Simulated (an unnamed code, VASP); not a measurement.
# EuS in two plane-wave programs, part 2 of 2

Wanted: the spread between two codes on one cell, functional and k mesh. The cell is taken from a series of VASP runs on this material, whose earlier steps may have relaxed, scaled or displaced it; both programs get it as it stands. Other levels of theory on this material are compared in a session of their own.

VASP 6.6.1 and the unnamed code.

So far. Step 2 (VASP: band structure, PBEsol, DFT+U): The run ends at a pressure of -0.18 GPa.

## Step 3: unnamed code: band structure, PBEsol, DFT+U

Level of this step: the unnamed code beside VASP: Kohn-Sham DFT, plane waves, PBEsol, DFT+U (unnamed code).

The unnamed code runs on its default PAW (the set named soft_2) files.

The same cell, functional, mesh and smearing now go to the unnamed code, which takes its cutoff from its data sets.

File input.yaml:

```yaml
crystal:
  lattice:
    - [0.0, 2.9490004478, 2.9490004478]
    - [2.9490004478, 0.0, 2.9490004478]
    - [2.9490004478, 2.9490004478, 0.0]
  atoms:
    - { symbol: Eu, position: [0.0, 0.0, 0.0], spin: 6.739 }
    - { symbol: S, position: [0.5, 0.5, 0.5], spin: -0.065 }
hamiltonian:
  xc: pbesol
  pseudopotentials: { kind: paw }
  hubbard: { sites: [{ species: Eu, l: f, u_eff: 7.0 }] }
magnetization:
  spin_polarized: true
kpoints:
  mp_grid: { grid: [7, 7, 7] }
  band_path:
    path:
      - [0.0, 0.0, 0.0]
      - [0.16667, 0.0, 0.16667]
      - [0.33333, 0.0, 0.33333]
      - [0.5, 0.0, 0.5]
      - [0.5, 0.08333, 0.58333]
      - [0.5, 0.18333, 0.68333]
      - [0.5, 0.25, 0.75]
      - [0.45, 0.3, 0.75]
      - [0.40833, 0.34167, 0.75]
      - [0.35, 0.35, 0.7]
      - [0.225, 0.225, 0.45]
      - [0.075, 0.075, 0.15]
      - [0.03333, 0.03333, 0.03333]
      - [0.23333, 0.23333, 0.23333]
      - [0.4, 0.4, 0.4]
      - [0.51667, 0.46667, 0.51667]
      - [0.55833, 0.38333, 0.55833]
      - [0.60833, 0.28333, 0.60833]
      - [0.60833, 0.25, 0.64167]
      - [0.55833, 0.25, 0.69167]
      - [0.51667, 0.25, 0.73333]
      - [0.5, 0.3, 0.7]
      - [0.5, 0.38333, 0.61667]
      - [0.5, 0.48333, 0.51667]
      - [0.475, 0.475, 0.55]
      - [0.425, 0.425, 0.65]
      - [0.38333, 0.38333, 0.73333]
      - [0.59167, 0.18333, 0.59167]
      - [0.55, 0.1, 0.55]
      - [0.5, 0.0, 0.5]
    npoints: 1
scf:
  occupations: { method: gaussian, width: 0.05 }
  n_extra_bands: 12
output:
  forces: true
  stress: true
  eigenvalues: true
```

Run with:

```
$ dft run input.yaml --threads 2 --pin off --max-ram 4608MiB --backend cpu --events-out ev --progress --plain --runs-dir out
```

Numbers of over 12 decimals in the logs are rounded to 6 here.

Log:

```text
Eu: projections on atomic orbitals take those of the free atom [Kr 4d10] 4f7 5s2 5p6 5d0 6s2, of charge +0.00 (hamiltonian.pseudopotentials.projection_atoms); the dataset's partial waves leave at most 1.0e-3 of an orbital's norm unspanned inside its sphere
S: projections on atomic orbitals take those of the free atom [Ne] 3s2 3p4, of charge +0.00 (hamiltonian.pseudopotentials.projection_atoms); the dataset's partial waves leave at most 1.6e-7 of an orbital's norm unspanned inside its sphere
scf.n_extra_bands = 12 over 12 filled bands (N_el = 23.0): the run solves 24 bands
Engine: dft, aarch64-unknown-linux-gnu
Pseudopotentials: kind: paw
Pseudopotential: Eu, paw, valence charge 17, recommended cutoff 420 eV (normal), Eu.paw
Pseudopotential: S, paw, valence charge 6, recommended cutoff 420 eV (normal), S.paw
Functional definition: PBEsol
  exchange = pbesol_x
  correlation = pbesol_c
Crystal: 2 atoms, lattice volume = 51.293 Å³
Basis set: ecut = 420 eV, 965 PW (Γ), exchange–correlation on 60×60×60 points (8 copies of the dense FFT grid, shifted against one another)
Bands: 24, of which v1, the nominal top of the filled ones, is band 12 counted from 1 (11 counted from 0)
Symmetry: 48 space group operations
Space group: Fm-3m (ITA 225), of the structure as read, at distance tolerance 3.7e-5 Å
Magnetic group: BNS 225.116 (UNI 1618), of the structure as read, at distance tolerance 3.7e-5 Å
k-points: 20 of 343
Non-local potential: Eu, projectors of the file, l = 0: 3, l = 1: 2, l = 2: 2, l = 3: 3
Non-local potential: S, projectors of the file, l = 0: 2, l = 1: 2, l = 2: 2
PAW form: soft (Blöchl's): semilocal exchange-correlation on the pseudo side does not see the compensation charge
PAW frozen core: Eu, regenerated for the run's functional, and the local potential with it (the file was generated under x = pbe(κ = 0.804, μ = 0.219515), c = pbe(β = 0.066725))
PAW frozen core: S, regenerated for the run's functional, and the local potential with it (the file was generated under x = pbe(κ = 0.804, μ = 0.219515), c = pbe(β = 0.066725))
PAW one-centre angular grid: Eu, 590 points (default); XC on 64 Gauss nodes
PAW one-centre angular grid: S, 110 points (default); XC on 64 Gauss nodes
Initial density: superposition of atomic densities (chi_scale 0.1, normalization cell)
Starting moments: Σ|m| = 0.065 μB on 1 of 2 sites
Initial wavefunctions: pseudopotential atomic-orbital guess
Functional: x = pbesol(κ = 0.804, μ = 0.123457), c = pbesol(β = 0.046)
SCF iter   1: F=—  HF=-9551.671060 eV  |F-HF|=—  |Δ(HF+E_count)|=         —  Δρ=5.48e-2 (↑5.48e-2 ↓3.35e-2)  dr2=1.83e0  dr2_m=5.05e-1  M=7.000 μB ∫|m|=7.089 μB  β_m=0.30  ethr=3.10e-3  ⟨swp⟩=6.1  Hψ=4873  notcnv=0  defer=18
preconditioner: auto → none  [insulator: Δε(μ)=0.396 eV  Ē_g=15.703 eV  σ=0.050 eV  W_gap=0.97  n_scr=14 (ndim 8)  ℏωp=23.8 eV  f_vac=0.000  D(μ)=0.03/eV (n_scr^D=0)  ε∞_Penn≈3.3]
SCF iter   2: F=—  HF=-9552.185242 eV  |F-HF|=—  |Δ(HF+E_count)|=   5.14e-1  Δρ=2.82e-2 (↑2.82e-2 ↓1.98e-2)  dr2=2.87e-1  dr2_m=2.00e-1  M=7.000 μB ∫|m|=7.105 μB  β_m=0.40  ethr=3.10e-3  ⟨swp⟩=3.1  Hψ=2360  notcnv=0
SCF iter   3: F=—  HF=-9552.995571 eV  |F-HF|=—  |Δ(HF+E_count)|=   8.10e-1  Δρ=1.42e-2 (↑1.42e-2 ↓8.36e-3)  dr2=4.89e-2  dr2_m=4.66e-2  M=7.000 μB ∫|m|=7.130 μB  β_m=0.59  ethr=1.25e-3  ⟨swp⟩=2.7  Hψ=1922  notcnv=0
SCF iter   4: F=—  HF=-9553.404018 eV  |F-HF|=—  |Δ(HF+E_count)|=   4.08e-1  Δρ=4.38e-3 (↑4.38e-3 ↓2.14e-3)  dr2=9.55e-3  dr2_m=3.20e-3  M=7.000 μB ∫|m|=7.150 μB  β_m=0.66  ethr=2.12e-4  ⟨swp⟩=2.6  Hψ=2098  notcnv=0
SCF iter   5: F=—  HF=-9553.417051 eV  |F-HF|=—  |Δ(HF+E_count)|=   1.30e-2  Δρ=2.73e-3 (↑2.73e-3 ↓8.58e-4)  dr2=4.24e-3  dr2_m=1.10e-3  M=7.000 μB ∫|m|=7.151 μB  β_m=0.68  ethr=4.15e-5  ⟨swp⟩=2.4  Hψ=1931  notcnv=0
SCF iter   6: F=—  HF=-9553.417992 eV  |F-HF|=—  |Δ(HF+E_count)|=   9.41e-4  Δρ=8.31e-4 (↑8.31e-4 ↓1.48e-4)  dr2=3.45e-4  dr2_m=8.27e-5  M=7.000 μB ∫|m|=7.144 μB  β_m=0.73  ethr=1.85e-5  ⟨swp⟩=2.5  Hψ=1964  notcnv=0
SCF iter   7: F=—  HF=-9553.417974 eV  |F-HF|=—  |Δ(HF+E_count)|=   1.82e-5  Δρ=1.15e-4 (↑1.15e-4 ↓4.94e-5)  dr2=5.96e-6  dr2_m=2.27e-6  M=7.000 μB ∫|m|=7.144 μB  β_m=0.87  ethr=1.50e-6  ⟨swp⟩=2.0  Hψ=1694  notcnv=0
Initial density: handed on by an earlier stage of this run
Starting moments: Σ|m| = 0.065 μB on 1 of 2 sites; this step starts from the density that it was given
iter 1 solved again at ethr=3.38e-8 eV; its pass at ethr=4.35e-6 eV (dr2=7.77e-6 eV) is discarded
SCF iter   1: F=—  HF=-9553.417981 eV  |F-HF|=—  |Δ(HF+E_count)|=         —  Δρ=1.84e-4 (↑1.84e-4 ↓5.07e-5)  dr2=1.55e-5  dr2_m=4.74e-6  M=7.000 μB ∫|m|=7.144 μB  ethr=3.38e-8  ⟨swp⟩=2.8  Hψ=8103  notcnv=0
iteration 1: the SCF starts in the orbital order of the open f shells that the search before it chose, by its bands or by converging an SCF in each of two, with that order's moments; no other order was found more than 0.2 meV higher (one found slightly lower counts as degenerate)
preconditioner: auto → none  [insulator: Δε(μ)=0.704 eV  Ē_g=15.198 eV  σ=0.050 eV  W_gap=1.00  n_scr=14 (ndim 8)  ℏωp=23.8 eV  f_vac=0.000  D(μ)=0.00/eV (n_scr^D=0)  ε∞_Penn≈3.4]
SCF iter   2: F=—  HF=-9553.418004 eV  |F-HF|=—  |Δ(HF+E_count)|=   2.29e-5  Δρ=2.92e-4 (↑2.92e-4 ↓6.41e-5)  dr2=5.67e-5  dr2_m=7.28e-6  M=7.000 μB ∫|m|=7.143 μB  β_m=0.30  ethr=3.38e-8  ⟨swp⟩=2.1  Hψ=1722  notcnv=0
SCF iter   3: F=—  HF=-9553.417980 eV  |F-HF|=—  |Δ(HF+E_count)|=   2.37e-5  Δρ=1.68e-5 (↑1.68e-5 ↓5.99e-6)  dr2=2.04e-7  dr2_m=3.73e-8  M=7.000 μB ∫|m|=7.143 μB  β_m=0.30  ethr=3.38e-8  ⟨swp⟩=2.0  Hψ=1418  notcnv=0
SCF iter   4: F=-9553.417980 eV  HF=-9553.417980 eV  |F-HF|=1.92e-8  |Δ(HF+E_count)|=   3.06e-8  Δρ=9.15e-6 (↑9.15e-6 ↓5.96e-6)  dr2=1.78e-8  dr2_m=2.29e-8  M=7.000 μB ∫|m|=7.143 μB  ethr=4.35e-10  ⟨swp⟩=6.1  Hψ=4416  notcnv=0
SCF 1 converged in 4 iterations: F = -9553.417980 eV  dr2 = 1.78e-8
  greatest PAW one-centre occupation: 1.000 electrons in one spin orbital (limit 2), on the Eu atom at site 0 (counted from 0), in its partial waves of l = 0
NSCF: frozen V_eff on 30 k-points
SCF converged after 11 iterations (7 of them in the search for the orbital order of the open f shells)
Magnetization: 7.0000 μB (15.0000 up, 8.0000 down)
Absolute magnetization: 7.1430 μB (∫|ρ↑−ρ↓|, with the PAW one-centre terms)
Spin contamination: 0.0095 ħ² per cell (⟨S²⟩ above its minimum at these occupations)
Per-site moments (μB) at R_I (Å): [(6.855016, 1.216463), (-0.067610, 1.216463)]
Free energy (F): -9553.417980 eV
Harris-Foulkes:  -9553.417980 eV  (|F-HF|=1.92e-8)
Internal energy: -9553.417980 eV  (E = F + TS)
E sigma→0 (E₀):  -9553.417980 eV
Fermi energy:    9.444046 eV
--- Per-component energies (eV) ---
  E_band       = -15.320997
  E_kinetic    = 459.047592
  E_local      = -2135.613168  (includes V_loc(G=0)·N_el)
  E_nonlocal   = 511.049848
  E_hartree    = 849.533673
  E_xc         = -272.457051
  E_vxc        = -290.313036  (∫ρ·V_xc dr)
  E_hubbard    = 0.152669  (on-site DFT+U / exact-exchange correction)
  E_vhub       = -24.134409  (the Hubbard potential's part of the band-sum identity)
  E_paw        = -6875.432495  (= ΣΔE_a)
  E_vpaw       = -234.422378  (= ΣTr[D̂ρ^β])
  E_aug_tail   = 0.000001  (compensation charges beyond the density's cutoff)
  E_ewald      = -2090.347830
  E_core_change = 0.648780  (= ΣΔE_core)
  E_smearing   = -0.000000  (= −TS)
  E_closure    = -0.000000  (closes the sum)
  Σ components = -9553.417980   (vs F -9553.417980, Δ=0.00e0)
--- Forces (eV/Å), atoms counted from 1 ---
  atom   1  Eu    -0.00000000     0.00000000    -0.00000000
  atom   2  S      0.00000000    -0.00000000     0.00000000
  max |Σ_I F_I| component: 4.01e-30 eV/Å
--- Stress (GPa, compression-positive) ---
       -0.358739      -0.000000       0.000000
       -0.000000      -0.358739       0.000000
       -0.000000       0.000000      -0.358739
  P = ⅓ Tr σ = -0.3587 GPa (-3.587 kbar)
--- Band table (eV; the first three rows and the last of 40) ---
  k-point 0 ↑: bands = [... 8 lower, 7.5711, 7.7987, 7.7987, 7.7987, 9.0992, 9.0992, 9.0992, 11.5511, ... 8 higher]
  k-point 1 ↑: bands = [... 8 lower, 7.5899, 7.7650, 7.7650, 7.7997, 8.5071, 8.6905, 8.6905, 11.7935, ... 8 higher]
  k-point 2 ↑: bands = [... 8 lower, 7.6226, 7.6967, 7.6967, 7.8022, 7.9824, 8.0969, 8.0969, 12.2475, ... 8 higher]
  k-point 19 ↓: bands = [... 8 lower, 12.5011, 13.6275, 15.2869, 15.8654, 16.5311, 18.2270, 18.8439, 19.0643, ... 8 higher]
Occupation matrices written to <dir>
```

The job ended after 14 s (2 threads of Arm Neoverse N1, shared host; peak memory 0.37 GiB).

## Step 4: Side by side

Known differences besides the potentials themselves: U acts on the PAW sphere in VASP and on atomic orbitals in the unnamed code, so only states and trends compare; the cutoff is 420 eV in the unnamed code and 450 eV in VASP; the unnamed code makes its cores anew for this functional, VASP keeps those of its PBE data sets; site moments are counted in spheres of each program's own size. Total energies have different zeros and are not compared.

Compared:

| quantity | unnamed code | VASP | difference |
| --- | --- | --- | --- |
| pressure (GPa) | -0.36 | -0.18 | -0.17 |
| pressure without the unnamed code's Pulay correction (GPa) | -0.43 | -0.18 | -0.25 |
| total moment (μB) | 7.00 | 7.00 | 0.00 |
| moment on Eu1 (μB) | 6.86 | 6.74 | +0.12 |
| moment on S2 (μB) | -0.07 | -0.07 | 0.00 |

The unnamed code's pressure holds a Pulay correction of 0.07 GPa; VASP's holds none.

## Step 5: Results

```
difference in total moment (band structure, PBEsol, DFT+U) : 0 μB
```

**Reading.** The difference in total moment is 0 μB (band structure, PBEsol, DFT+U). 3 further runs of this series are not shown here. How closely two codes agree says nothing of how well the functional describes the real material.

[Lines on the potential files, build, host, timing and source positions are cut from VASP's logs without a mark.]

[Logs are printed without paths, hosts, clocks, repeated set-up lines and the standing remarks that a program may print on its own settings, such as how far it seeks lower states.]

[Hosts, paths, dates, database ids (printed as entryN), source tags and the programs' standing remarks are cut or masked in the printed files.]
